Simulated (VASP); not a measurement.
# AgB2 (P6/mmm) in VASP: a series of runs

One crystal, AgB2, is run at these levels: r2SCAN; tasks: single point.

All numbers are computed with VASP 6.6.1; they aren't measurements. Logs are shortened: lines on timing, memory, paths and dates and some standing lists are left out, and cuts for length are marked.

### 1 The structure

It takes space group P6/mmm (No. 191, hexagonal). Conventional cell: a = 3.000 Å, b = 3.000 Å, c = 3.240 Å, α = 90.00°, β = 90.00°, γ = 120.00°. Around Ag (site symmetry 6/mmm) lie 12 B at 2.37 Å. Around B (site symmetry -6m2) lie 3 B at 1.73 Å.

### 2 Single point, r2SCAN

INCAR

```
SYSTEM = AgB2
PREC = Accurate
ENCUT = 280
EDIFF = 1E-6
ISMEAR = 0
SIGMA = 0.05
LREAL = .False.
LASPH = .True.
NELM = 100
ALGO = Normal
ISIF = 2
LWAVE = .False.
LCHARG = .False.
METAGGA = R2SCAN
LMIXTAU = .True.
ADDGRID = .False.
```

KPOINTS

```
regular mesh
0
Gamma
  2 2 2
  0 0 0
```

POSCAR

```
AgB2
1.0
    3.0000000000      0.0000000000      0.0000000000
   -1.5000000000      2.5980762114      0.0000000000
    0.0000000000      0.0000000000      3.2400000000
Ag B
1 2
Direct
    0.0172000000      0.0014340000     -0.0107780000
    0.6537670000      0.3220700000      0.4709270000
    0.3421410000      0.7037590000      0.5156140000
```

Potentials or basis: VASP PAW PBE potentials, release 64 (Ag, B).

On the command line:

```sh
> cat potpaw_PBE.64/Ag/POTCAR potpaw_PBE.64/B/POTCAR > POTCAR
> mpirun -np 1 vasp_std > vasp.out
```

OUTCAR:

```text
SYSTEM = AgB2
   PREC = Accurate
   ENCUT = 280
   EDIFF = 1E-6
   ISMEAR = 0
   LREAL = .False.
   LASPH = .True.
   NELM = 100
   ISIF = 2
   METAGGA = R2SCAN

 Found      8 irreducible k-points:

 Following reciprocal coordinates:
            Coordinates               Weight
  0.000000  0.000000  0.000000      1.000000
  0.500000 -0.000000  0.000000      1.000000
  0.000000  0.500000  0.000000      1.000000
  0.500000  0.500000  0.000000      1.000000
  0.000000  0.000000  0.500000      1.000000
  0.500000 -0.000000  0.500000      1.000000
   k-points           NKPTS =      8   k-points in BZ     NKDIM =      8   number of bands    NBANDS=     12
   number of dos      NEDOS =    301   number of ions     NIONS =      3
   total plane-waves  NPLWV =   4608
   dimension x,y,z NGX =    16 NGY =   16 NGZ =   18
   dimension x,y,z NGXF=    32 NGYF=   32 NGZF=   36
   ions per type =               1   2
   NGX,Y,Z   is equivalent  to a cutoff of   8.87,  8.87,  9.24 a.u.
   NGXF,Y,Z  is equivalent  to a cutoff of  17.73, 17.73, 18.47 a.u.
 SYSTEM =  AgB2
   PREC   = accura    normal or accurate (medium, high low for compatibility)
   ISTART =      0    job   : 0-new  1-cont  2-samecut
   ICHARG =      2    charge: 1-file 2-atom 10-const
   ISPIN  =      1    spin polarized calculation?
   LNONCOLLINEAR =      F non collinear calculations
   LSORBIT =      F    spin-orbit coupling
   LASPH  =      T    aspherical Exc in radial PAW
   ENCUT  =  280.0 eV  20.58 Ry    4.54 a.u.   4.09  4.09  4.42*2*pi/ulx,y,z
   NELM   =    100;   NELMIN=  2; NELMDL= -5     # of ELM steps
   EDIFF  = 0.1E-05   stopping-criterion for ELM
   LREAL  =      F    real-space projection
   EDIFFG = 0.1E-04   stopping-criterion for IOM
   NSW    =      0    number of steps for IOM
   IBRION =     -1    ionic relax: 0-MD 1-quasi-New 2-CG
   NFREE  =      0    steps in history (QN), initial steepest desc. (CG)
   ISIF   =      2    stress and relaxation
   ISYM   =      2    0-nonsym 1-usesym 2-fastsym
   POTIM  = 0.5000    time-step for ionic-motion
   TEBEG  =    0.0;   TEEND  =   0.0 temperature during run
   PSTRESS=    0.0 pullay stress
   NELECT =      17.0000    total number of electrons
   NUPDOWN=      -1.0000    fix difference up-down
   EMIN   =  10.00;   EMAX   =-10.00  energy-range for DOS
   EFERMI =   0.00;   METHOD = LEGACY
   ISMEAR =     0;   SIGMA  =   0.05  broadening in eV -4-tet -1-fermi 0-gaus
   EFERMI_NEDOS =   21; number of points for ismear=-14 and -15
   IALGO  =     38    algorithm
   IMIX   =      4    mixing-type and parameters
     AMIX     =   0.40;   BMIX     =  1.00
     AMIX_MAG =   1.60;   BMIX_MAG =  1.00
  volume/ion in A,a.u.               =       8.42        56.81
  Fermi-wavevector in a.u.,A,eV,Ry     =   1.434779  2.711340 28.008838  2.058591
  Thomas-Fermi vector in A             =   2.554150
   LORBIT       =      0    0 simple, 1 ext, 2 COOP (PROOUT), +10 PAW based schemes
   METAGGA = R2SCAN    functional components
   LHFCALC =     F    Hartree Fock is set to
   AEXX    =    0.0000 exact exchange contribution
   IVDW    =     0    specifies the selected vdW correction
   LEPSILON=     F    determine dielectric tensor
   LRPA    =     F    only Hartree local field effects (RPA)
 non-spin polarized calculation
 Gauss-broadening in eV      SIGMA  =   0.05
  energy-cutoff  :      280.00
  volume of cell :       25.25
 maximum number of plane-waves:       280
   NGX =  9   NGY =  9   NGZ =  9

 number of electron      17.0000003 magnetization

 Free energy of the ion-electron system (eV)
  ---------------------------------------------------
  ext. energy  EPLUGINS =         0.00000000
  ---------------------------------------------------
  free energy    TOTEN  =       -32.06713970 eV

  energy without entropy =      -32.06151801  energy(sigma->0) =      -32.06432886

 E-fermi :  11.4616     XC(G=0): -14.2268

 val. band max:       11.4199542152   @ k =   0.0000   0.0000   0.5000
 cond. band min:      11.4909289819   @ k =   0.0000   0.5000   0.5000
 fundamental gap:      0.0709747667
 Fermi energy:        11.4615819353

 k-point     1 :       0.0000    0.0000    0.0000
  band No.  band energies     occupation
      1      -4.4653      2.00000
      2       3.3851      2.00000
      3       3.8115      2.00000
      4       3.9902      2.00000
      5       5.4059      2.00000
      6       5.5834      2.00000
      7       7.4522      2.00000
      8      11.0587      2.00000
      9      12.7192      0.00000
     10      15.5384      0.00000
     11      16.4610      0.00000
     12      17.4955      0.00000

 k-point     2 :       0.5000   -0.0000    0.0000
  band No.  band energies     occupation
      1      -0.2316      2.00000
      2       0.2002      2.00000
      3       2.9695      2.00000
      4       3.4155      2.00000
      5       5.2107      2.00000
      6       6.0990      2.00000
      7       7.1111      2.00000
      8       7.3337      2.00000
      9      14.0551      0.00000
     10      15.2328      0.00000
     11      17.1652      0.00000
     12      17.6120      0.00000

 k-point     3 :       0.0000    0.5000    0.0000
  band No.  band energies     occupation
      1      -0.6361      2.00000
      2       0.4320      2.00000
      3       3.2145      2.00000
      4       3.4732      2.00000
      5       5.0878      2.00000
      6       6.0858      2.00000
      7       7.3179      2.00000
      8       7.5168      2.00000
      9      12.9602      0.00000
     10      15.7192      0.00000
     11      17.4715      0.00000
     12      17.6412      0.00000

 k-point     4 :       0.5000    0.5000    0.0000
  band No.  band energies     occupation
      1      -0.2302      2.00000
      2       0.2149      2.00000
      3       2.9580      2.00000
      4       3.4335      2.00000
      5       5.2292      2.00000
      6       6.0911      2.00000
      7       7.0303      2.00000
      8       7.3340      2.00000
      9      14.0686      0.00000
     10      15.2051      0.00000
     11      17.2441      0.00000
     12      17.6480      0.00000

 k-point     5 :       0.0000    0.0000    0.5000
  band No.  band energies     occupation
      1      -2.3159      2.00000
      2       0.7461      2.00000
      3       4.4386      2.00000
      4       4.5461      2.00000
      5       4.6549      2.00000
      6       4.8761      2.00000
      7       5.7566      2.00000
      8       9.6025      2.00000
      9      11.4200      1.76097
     10      18.0021      0.00000
     11      19.0576      0.00000
     12      20.6021      0.00000

 k-point     6 :       0.5000   -0.0000    0.5000
  band No.  band energies     occupation
      1      -0.9405      2.00000
      2       2.3598      2.00000
      3       2.7593      2.00000
      4       3.2291      2.00000
      5       5.9257      2.00000
      6       6.0061      2.00000
      7       6.1988      2.00000
      8       9.2448      2.00000
      9      10.9428      2.00000
     10      11.9915      0.00000
     11      16.1156      0.00000
     12      20.4362      0.00000

 [... further k-points ...]
[... 5 lines left out ...]
  --------------------------------------------------------------------------------------
  -------------------------------------------------------------------------------------
  Total        4.8243063     12.2612501      9.8525131     -0.0345272     -0.4459284     -0.0814899
  in kB      306.0746104    777.9061112    625.0855389     -2.1905555    -28.2916023     -5.1700674
  external PRESSURE =     569.6887535 kB  Pullay stress =       0.0000000 kB

 VOLUME and BASIS-vectors are now :
 -----------------------------------------------------------------------------
  energy-cutoff  :      280.00
  volume of cell :       25.25
      direct lattice vectors                 reciprocal lattice vectors
     3.000000000  0.000000000  0.000000000     0.333333333  0.192450090  0.000000000
    -1.500000000  2.598076211  0.000000000     0.000000000  0.384900179  0.000000000
     0.000000000  0.000000000  3.240000000     0.000000000  0.000000000  0.308641975

 POSITION                                       TOTAL-FORCE (eV/Angst)
 -----------------------------------------------------------------------------------
      0.04945      0.00373      3.20508        -0.541183     -0.067983      0.252492
      1.47820      0.83676      1.52580         0.233407      0.412065      1.276678
     -0.02922      1.82842      1.67059         0.307776     -0.344082     -1.529171
 -----------------------------------------------------------------------------------
    total drift:                                0.000741     -0.000016     -0.000818

  FREE ENERGIE OF THE ION-ELECTRON SYSTEM (eV)
  ---------------------------------------------------
  free  energy   TOTEN  =       -32.0671397035 eV

  energy  without entropy=      -32.0615180147  energy(sigma->0) =      -32.06432886
```

It took 7.4 s on 1 thread of Intel Xeon 6975P-C (Granite Rapids), shared host; peak memory 0.11 GiB.

The run converged, but a check on its numbers failed (symmetry, net force, bounds or a known fault of this set-up), so they aren't taken as properties of the crystal.

Caveat: the k mesh is coarse (spacing up to 1.21 Å⁻¹), so the values aren't converged; the cutoff lies under the usual one of these potentials, so the numbers hold a large basis-set error; the PAW data sets were made with another functional, which shifts forces and pressure a little.

### 3 Single point, r2SCAN

Edit INCAR of step 2 so:

```diff
@@ -2,3 +2,3 @@
 PREC = Accurate
-ENCUT = 280
+ENCUT = 340
 EDIFF = 1E-6
```

KPOINTS is that of step 2.

POSCAR

```
AgB2
1.0
    3.0000000000      0.0000000000      0.0000000000
   -1.5000000000      2.5980762114      0.0000000000
    0.0000000000      0.0000000000      3.2400000000
Ag B
1 2
Direct
    0.0000000000      0.0000000000      0.0000000000
    0.6666666667      0.3333333333      0.5000000000
    0.3333333333      0.6666666667      0.5000000000
```

Potentials or basis: VASP PAW PBE potentials, release 64 (Ag, B).

On the command line:

```sh
> cat potpaw_PBE.64/Ag/POTCAR potpaw_PBE.64/B/POTCAR > POTCAR
> mpirun -np 1 vasp_std > vasp.out
```

Wall time 9.9 s (1 thread of Intel Xeon 6975P-C (Granite Rapids), shared host); peak memory 0.12 GiB.

The run converged, but some of its settings lie outside the range that counts as converged, so its numbers aren't taken as properties of the crystal.

Results:

```yaml
Free_energy: -32.2182 eV
Band_gap_on_the_k_mesh: none (metal or under the smearing width)
```

Caveat: the k mesh is coarse (spacing up to 1.21 Å⁻¹), so the values aren't converged; the cutoff is under 1.25 times the usual one of these potentials, so pressure, stress and relaxed cells hold a basis-set (Pulay) error; the pressure on the cell as given is tens of GPa; the PAW data sets were made with another functional, which shifts forces and pressure a little.

[end of part 1 of 2]
